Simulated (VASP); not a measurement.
# Hf6InO16 (a cell with a defect) in VASP: further runs, part 2 of 2

VASP 6.6.1.

## Step 4: Single point, PBE, collinear spin

File INCAR:

```
SYSTEM = Hf6InO16
ALGO = Normal
EDIFF = 1E-6
ENCUT = 520
GGA = PE
GGA_COMPAT = .FALSE.
ISIF = 2
ISMEAR = -1
ISPIN = 2
LASPH = .TRUE.
LCHARG = .TRUE.
LELF = .TRUE.
LMAXMIX = 4
LORBIT = 11
LREAL = .FALSE.
LVHAR = .TRUE.
LWAVE = .FALSE.
MAGMOM = 0 0 0 0 0 0 0 0.02 0 0.01 0 0.13 0.04 0.03 0.02 0.06 0.13 0.28 0.14 0.01 0.15 0.02 0.03
NBANDS = 106
NELECT = 173.0
NELM = 200
NUPDOWN = 1.0
PREC = Accurate
SIGMA = 0.01
```

File KPOINTS:

```
k-points
0
G
  1 1 1
  0 0 0
```

File POSCAR:

```
Hf6InO16
1.0
    0.0000000000      5.0697034800      5.1017273300
    5.2943205200      0.0000000000      5.1017273300
    5.2943205200      5.0697034800      0.0000000000
Hf In O
6 1 16
Direct
    0.2492104673      0.0139511862      0.0207380623
    0.7830065659      0.9940139241      0.4633967050
    0.2303379979      0.0549322460      0.4800812631
    0.7151890307      0.5294000250      0.0042913126
    0.2411880040      0.5115917412      0.4631527950
    0.7602347168      0.9933509653      0.9644156566
    0.7262065435      0.5148105847      0.5296241032
   -0.0218530692      0.2702712848      0.1073543222
    0.5413389700      0.8594215054      0.5197564217
    0.4083033921      0.4683394997      0.6423186060
    0.9226040511      0.9158622944      0.1751489087
    0.1064136164      0.3940331607      0.3625309697
    0.6082037744      0.9093057864      0.8270677417
    0.3675843398      0.6697770591      0.1176588326
    0.8481852428      0.1506331319      0.5943030662
    0.1389143463      0.8653572795      0.3981164703
    0.6926070687      0.3250217978      0.8982216714
    0.4107741502      0.0764778802      0.1403576884
    0.9018932997      0.6132133495      0.6574771904
    0.2129065700      0.1670602285      0.7142947976
    0.7303446705      0.6589769341      0.1874381976
    0.0774953580      0.8335572521      0.7898208504
    0.5577205982      0.2846346909      0.3396036769
```

Potentials or basis: VASP PAW PBE potentials, release 64 (Hf_pv, In_d, O).

Started as:

```
> cat potpaw_PBE.64/Hf_pv/POTCAR potpaw_PBE.64/In_d/POTCAR potpaw_PBE.64/O/POTCAR > POTCAR
> mpirun -np 1 vasp_gam > vasp.out
```

OUTCAR:

```text
SYSTEM = Hf6InO16
   EDIFF = 1E-6
   ENCUT = 520
   GGA = PE
   ISIF = 2
   ISMEAR = -1
   ISPIN = 2
   LASPH = .TRUE.
   LORBIT = 11
   LREAL = .FALSE.
   NELECT = 173.0
   NELM = 200
   NUPDOWN = 1.0
   PREC = Accurate

 ion  position               nearest neighbor table
   1  0.249  0.014  0.021-  20 2.01   8 2.04  14 2.06  18 2.07  13 2.21  16 2.25  11 2.35   2 3.34
                             5 3.42   6 3.43   3 3.47   4 3.50   5 3.82   6 3.82   4 3.84
   2  0.783  0.994  0.463-  23 2.01  11 2.10  16 2.14  15 2.14   9 2.18  13 2.20  19 2.30   8 2.57
                             1 3.34   5 3.45   7 3.50   3 3.53   6 3.59   4 3.60   4 3.65   3 3.72
   3  0.230  0.055  0.480-  12 2.02   9 2.05  22 2.12  18 2.13  20 2.19  16 2.21  15 2.28   5 3.33
                             1 3.47   6 3.52   2 3.53   7 3.55   2 3.72   7 3.80
   4  0.715  0.529  0.004-   8 2.03  21 2.07  14 2.08  17 2.11  19 2.12  13 2.27  23 2.29   5 3.43
                             6 3.43   7 3.50   1 3.50   2 3.60   2 3.65   7 3.83   1 3.84
   5  0.241  0.512  0.463-  10 2.00  14 2.08  12 2.10  19 2.11  23 2.15  16 2.17  20 2.27   3 3.33
                             1 3.42   4 3.43   2 3.45   7 3.48   7 3.76   1 3.82
   6  0.760  0.993  0.964-  17 2.06  11 2.06  22 2.07  18 2.12  21 2.18  15 2.21  13 2.23   1 3.43
                             4 3.43   7 3.47   3 3.52   2 3.59   2 3.74   7 3.78   1 3.82
   7  0.726  0.515  0.530-  21 2.15  10 2.16   9 2.19  15 2.22  17 2.25  12 2.29  19 2.40   6 3.47
                             5 3.48   4 3.50   2 3.50   3 3.55   5 3.76   6 3.78   3 3.80   4 3.83
   8  0.978  0.270  0.107-   4 2.03   1 2.04   2 2.57
   9  0.541  0.859  0.520-   3 2.05   2 2.18   7 2.19
  10  0.408  0.468  0.642-   5 2.00   7 2.16
  11  0.923  0.916  0.175-   6 2.06   2 2.10   1 2.35
  12  0.106  0.394  0.363-   3 2.02   5 2.10   7 2.29
  13  0.608  0.909  0.827-   2 2.20   1 2.21   6 2.23   4 2.27
  14  0.368  0.670  0.118-   1 2.06   5 2.08   4 2.08
  15  0.848  0.151  0.594-   2 2.14   6 2.21   7 2.22   3 2.28
  16  0.139  0.865  0.398-   2 2.14   5 2.17   3 2.21   1 2.25
  17  0.693  0.325  0.898-   6 2.06   4 2.11   7 2.25
  18  0.411  0.076  0.140-   1 2.07   6 2.12   3 2.13
  19  0.902  0.613  0.657-   5 2.11   4 2.12   2 2.30   7 2.40
  20  0.213  0.167  0.714-   1 2.01   3 2.19   5 2.27
  21  0.730  0.659  0.187-   4 2.07   7 2.15   6 2.18
  22  0.077  0.834  0.790-   6 2.07   3 2.12
  23  0.558  0.285  0.340-   2 2.01   5 2.15   4 2.29

[... 428 lines left out ...]
     97       8.8304      0.00000
     98       8.9148      0.00000
 [bands above 98 left out]

------------------------ aborting loop because EDIFF is reached ----------------------------------------

  FORCE on cell =-STRESS in cart. coord.  units (eV):
  Direction    XX          YY          ZZ          XY          YZ          ZX
  --------------------------------------------------------------------------------------
  -------------------------------------------------------------------------------------
  Total       34.8313440     33.2102960     39.4999649     -0.1756322      2.1919627      1.0025002
  in kB      203.7702542    194.2868028    231.0826101     -1.0274834     12.8234156      5.8648247
  external PRESSURE =     209.7132223 kB  Pullay stress =       0.0000000 kB

 VOLUME and BASIS-vectors are now :
 -----------------------------------------------------------------------------
  energy-cutoff  :      520.00
  volume of cell :      273.87
      direct lattice vectors                 reciprocal lattice vectors
     0.000000000  5.069703480  5.101727330    -0.094440825  0.098625097  0.098006022
     5.294320520  0.000000000  5.101727330     0.094440825 -0.098625097  0.098006022
     5.294320520  5.069703480  0.000000000     0.094440825  0.098625097 -0.098006022

 POSITION                                       TOTAL-FORCE (eV/Angst)
 -----------------------------------------------------------------------------------
      0.18366      1.36856      1.34258         0.036133      0.055329     -0.037033
      7.71600      6.31889      9.06587        -0.018263      0.008633     -0.000967
      2.83253      3.60161      1.45537         0.009779     -0.007942      0.004459
      2.82553      3.64755      6.34955         0.020927     -0.005795     -0.055081
      5.16061      3.57080      3.84048        -0.074501     -0.040377     -0.009309
     10.36504      8.74347      8.94632         0.006919     -0.024439     -0.029825
[... 15 lines left out ...]
      8.59468      4.39704      4.64794         0.072979     -0.083754      0.043912
      3.30492      4.54917      4.29747         0.042341      0.045431      0.019386
 -----------------------------------------------------------------------------------
    total drift:                               -0.000109     -0.000615      0.000753

  FREE ENERGIE OF THE ION-ELECTRON SYSTEM (eV)
  ---------------------------------------------------
  free  energy   TOTEN  =      -191.0916400056 eV

  energy  without entropy=     -191.0916399929  energy(sigma->0) =     -191.09164000

 total charge

# of ion       s       p       d       tot
------------------------------------------
    1        0.334   6.670   1.669   8.673
    2        0.323   6.656   1.585   8.563
    3        0.324   6.641   1.618   8.583
    4        0.329   6.664   1.607   8.600
    5        0.335   6.699   1.641   8.674
    6        0.329   6.674   1.601   8.604
[... 15 lines left out ...]
   22        1.581   3.421   0.000   5.002
   23        1.562   3.560   0.000   5.123
--------------------------------------------------
tot         27.673  97.268  19.789 144.730

 magnetization (x)

# of ion       s       p       d       tot
------------------------------------------
    1       -0.000   0.002  -0.003  -0.001
    2       -0.001   0.002   0.002   0.003
    3       -0.001  -0.001  -0.009  -0.011
    4       -0.000   0.000  -0.002  -0.002
    5       -0.001  -0.001  -0.007  -0.009
    6        0.000   0.001  -0.011  -0.010
[... 15 lines left out ...]
   22        0.006   0.366   0.000   0.371
   23        0.000   0.007   0.000   0.007
--------------------------------------------------
tot          0.006   0.867  -0.028   0.845
```

stdout:

```text
POSCAR found type information on POSCAR HfInO
 POSCAR found :  3 types and      23 ions
 scaLAPACK will be used
 -----------------------------------------------------------------------------
|                                                                             |
|                                                                             |
|     You have a (more or less) 'large supercell' and for larger cells it     |
|     might be more efficient to use real-space projection operators.         |
|     Therefore, try LREAL= Auto in the INCAR file.                           |
|     Mind: For very accurate calculation, you might also keep the            |
|     reciprocal projection scheme (i.e. LREAL=.FALSE.).                      |
|                                                                             |
 -----------------------------------------------------------------------------

 LDA part: xc-table for (Slater+PW92), standard interpolation
 POSCAR, INCAR and KPOINTS ok, starting setup
 FFT: planning ... GRIDC
 FFT: planning ... GRID_SOFT
 FFT: planning ... GRID
 WAVECAR not read
 entering main loop
 the old and the new charge density differ
 old charge density:   169.00000 new  173.00000
    0.143E+02
```

Run time: 4.8 min. Hardware: 1 thread of Intel Xeon 8259CL, shared host; peak memory 0.53 GiB.

What came out:

* Free energy: -191.0916 eV
* Largest force: 0.201 eV/Å
* Net moment: 1.00 μB per cell
* Site moments: Hf -0.00, +0.00, -0.01 (each value once); In -0.00; O +0.03, +0.01, +0.21, +0.02, +0.00, +0.15, +0.37 (each value once) μB
* Valence electrons inside the program's atomic spheres: Hf 8.67, 8.56, 8.58, 8.60 (each value once); In 11.37; O 5.10, 5.02, 5.11, 5.12, 5.16, 5.09, 5.15, 5.13, 5.00 (each value once)

Forces on the atoms (eV/Å):
```
Hf   0.036  0.055 -0.037
Hf  -0.018  0.009 -0.001
Hf   0.010 -0.008  0.004
Hf   0.021 -0.006 -0.055
Hf  -0.075 -0.040 -0.009
Hf   0.007 -0.024 -0.030
In   0.003  0.032  0.035
O   -0.058 -0.051 -0.027
O    0.090 -0.087  0.072
O   -0.034 -0.148 -0.085
O    0.058 -0.050  0.008
O    0.000  0.160  0.014
O    0.011  0.037  0.019
O    0.071  0.095  0.063
O   -0.110  0.091 -0.084
O   -0.001 -0.054 -0.014
O    0.017  0.107 -0.019
O   -0.053  0.008 -0.057
O    0.026  0.042  0.064
O   -0.008  0.025  0.006
O   -0.110 -0.154  0.067
O    0.073 -0.084  0.044
O    0.042  0.045  0.019
```

Caveat: the k points lie up to 1.06 Å⁻¹ apart, too coarse for converged energies, forces and pressures; the cell carries a net charge on a neutralising background, which shifts energy and pressure; the cell is charged against a uniform background, so pressure and absolute levels hang on convention; the total moment is fixed, so each spin has its own Fermi level and the state may be an excited one.

## Step 5: Single point, PBE0, collinear spin

File POSCAR:

```
Hf6InO16
1.0
    0.0000000000      5.0697034800      5.1017273300
    5.2943205200      0.0000000000      5.1017273300
    5.2943205200      5.0697034800      0.0000000000
Hf In O
6 1 16
Direct
    0.2492105300      0.0139511200      0.0207380500
    0.7830066000      0.9940139500      0.4633966800
    0.2303379600      0.0549323500      0.4800812100
    0.7151890000      0.5294001400      0.0042912600
    0.2411880100      0.5115917300      0.4631528600
    0.7602346500      0.9933509700      0.9644156800
    0.7262065500      0.5148106700      0.5296241100
   -0.0218531200      0.2702712700      0.1073543900
    0.5413390200      0.8594215400      0.5197563400
    0.4083033100      0.4683395200      0.6423186400
    0.9226040500      0.9158622400      0.1751488900
    0.1064136400      0.3940331800      0.3625308900
    0.6082038400      0.9093057200      0.8270677600
    0.3675842800      0.6697770600      0.1176588600
    0.8481852400      0.1506331600      0.5943030300
    0.1389143200      0.8653573400      0.3981164000
    0.6926070000      0.3250218300      0.8982217200
    0.4107741300      0.0764779000      0.1403577600
    0.9018932900      0.6132134200      0.6574772100
    0.2129066100      0.1670602200      0.7142947700
    0.7303446800      0.6589769300      0.1874381400
    0.0774954300      0.8335572400      0.7898208300
    0.5577206500      0.2846346900      0.3396036400
```

File INCAR.step1:

```
SYSTEM = Hf6InO16
  PREC = Accurate
  ENCUT = 520
  EDIFF = 1E-5
  ISMEAR = -1
  SIGMA = 0.01
  LREAL = .False.
  LASPH = .True.
  NELM = 200
  ALGO = Normal
  ISIF = 2
  LWAVE = .True.
  ISPIN = 2
  MAGMOM = 0 0 -0.01 0 0 -0.01 0 0.01 0.01 0.16 0.02 0 0 0 0.22 0.02 0 0.01 0 0 0.01 0.65 0
  LORBIT = 11
  NUPDOWN = 1.0
  LMAXMIX = 4
  NBANDS = 106
  GGA = PE
  NELECT = 173.0
  GGA_COMPAT = .False.
```

File INCAR.step2:

```
SYSTEM = Hf6InO16
  PREC = Accurate
  ENCUT = 520
  EDIFF = 1E-6
  ISMEAR = -1
  SIGMA = 0.01
  LREAL = .False.
  LASPH = .True.
  NELM = 200
  ALGO = Normal
  ISIF = 2
  LWAVE = .False.
  LCHARG = .True.
  ISPIN = 2
  MAGMOM = 0 0 -0.01 0 0 -0.01 0 0.01 0.01 0.16 0.02 0 0 0 0.22 0.02 0 0.01 0 0 0.01 0.65 0
  LORBIT = 11
  NUPDOWN = 1.0
  LMAXMIX = 4
  GGA = PE
  LHFCALC = .True.
  AEXX = 0.25
  PRECFOCK = Fast
  LELF = .True.
  LVHAR = .True.
  NBANDS = 106
  ISTART = 1
  NELECT = 173.0
  GGA_COMPAT = .False.
```

File KPOINTS:

```
regular mesh
0
Gamma
  1 1 1
  0 0 0
```

Started as:

```
> cat potpaw_PBE.64/Hf_pv/POTCAR potpaw_PBE.64/In_d/POTCAR potpaw_PBE.64/O/POTCAR > POTCAR
> cp INCAR.step1 INCAR
> mpirun -np 1 vasp_gam > vasp.out
> cp INCAR.step2 INCAR
> mpirun -np 1 vasp_gam > vasp.out
```

Wall time 18 min (1 thread of Intel Xeon 8259CL, shared host); peak memory 0.6 GiB.

Results (log left out):

| Quantity | Value |
| --- | --- |
| Free energy | -253.6859 eV |
| Largest force | 1.055 eV/Å |
| Net moment | 1.00 μB per cell |
| Site moments | Hf -0.00, -0.02, -0.01 (each value once); In -0.01; O +0.01, +0.00, +0.15, +0.18, +0.02, -0.00, +0.54 (each value once) μB |
| Valence electrons inside the program's atomic spheres | Hf 8.62, 8.51, 8.53, 8.55 (each value once); In 11.37; O 5.14, 5.06, 5.16, 5.19, 5.12, 5.13, 5.17, 5.15, 5.00 (each value once) |

Forces in eV/Å, atoms in the order of the input:
```
Hf   0.272  0.084 -0.056
Hf  -0.076 -0.157 -0.040
Hf  -0.217 -0.267  0.711
Hf  -0.069  0.175 -0.302
Hf  -0.042  0.440  0.147
Hf   0.908 -0.320 -0.430
In   0.062 -0.130 -0.177
O   -0.186 -0.167 -0.074
O    0.068 -0.153  0.005
O   -0.213 -0.420  0.088
O    0.018 -0.271  0.010
O    0.089  0.437 -0.243
O    0.024  0.184  0.149
O    0.193  0.142  0.224
O   -0.299  0.782 -0.233
O    0.143 -0.182  0.003
O   -0.206  0.141  0.043
O   -0.158  0.107 -0.091
O    0.043 -0.039  0.103
O   -0.155  0.083 -0.195
O   -0.164 -0.221  0.209
O    0.007 -0.438  0.087
O   -0.042  0.192  0.062
```

Caveat: the k points lie up to 1.06 Å⁻¹ apart, too coarse for converged energies, forces and pressures; the cell carries a net charge on a neutralising background, which shifts energy and pressure; the cell is charged against a uniform background, so pressure and absolute levels hang on convention; the PAW data sets were made with another functional, which shifts forces and pressure a little; the total moment is fixed, so each spin has its own Fermi level and the state may be an excited one.
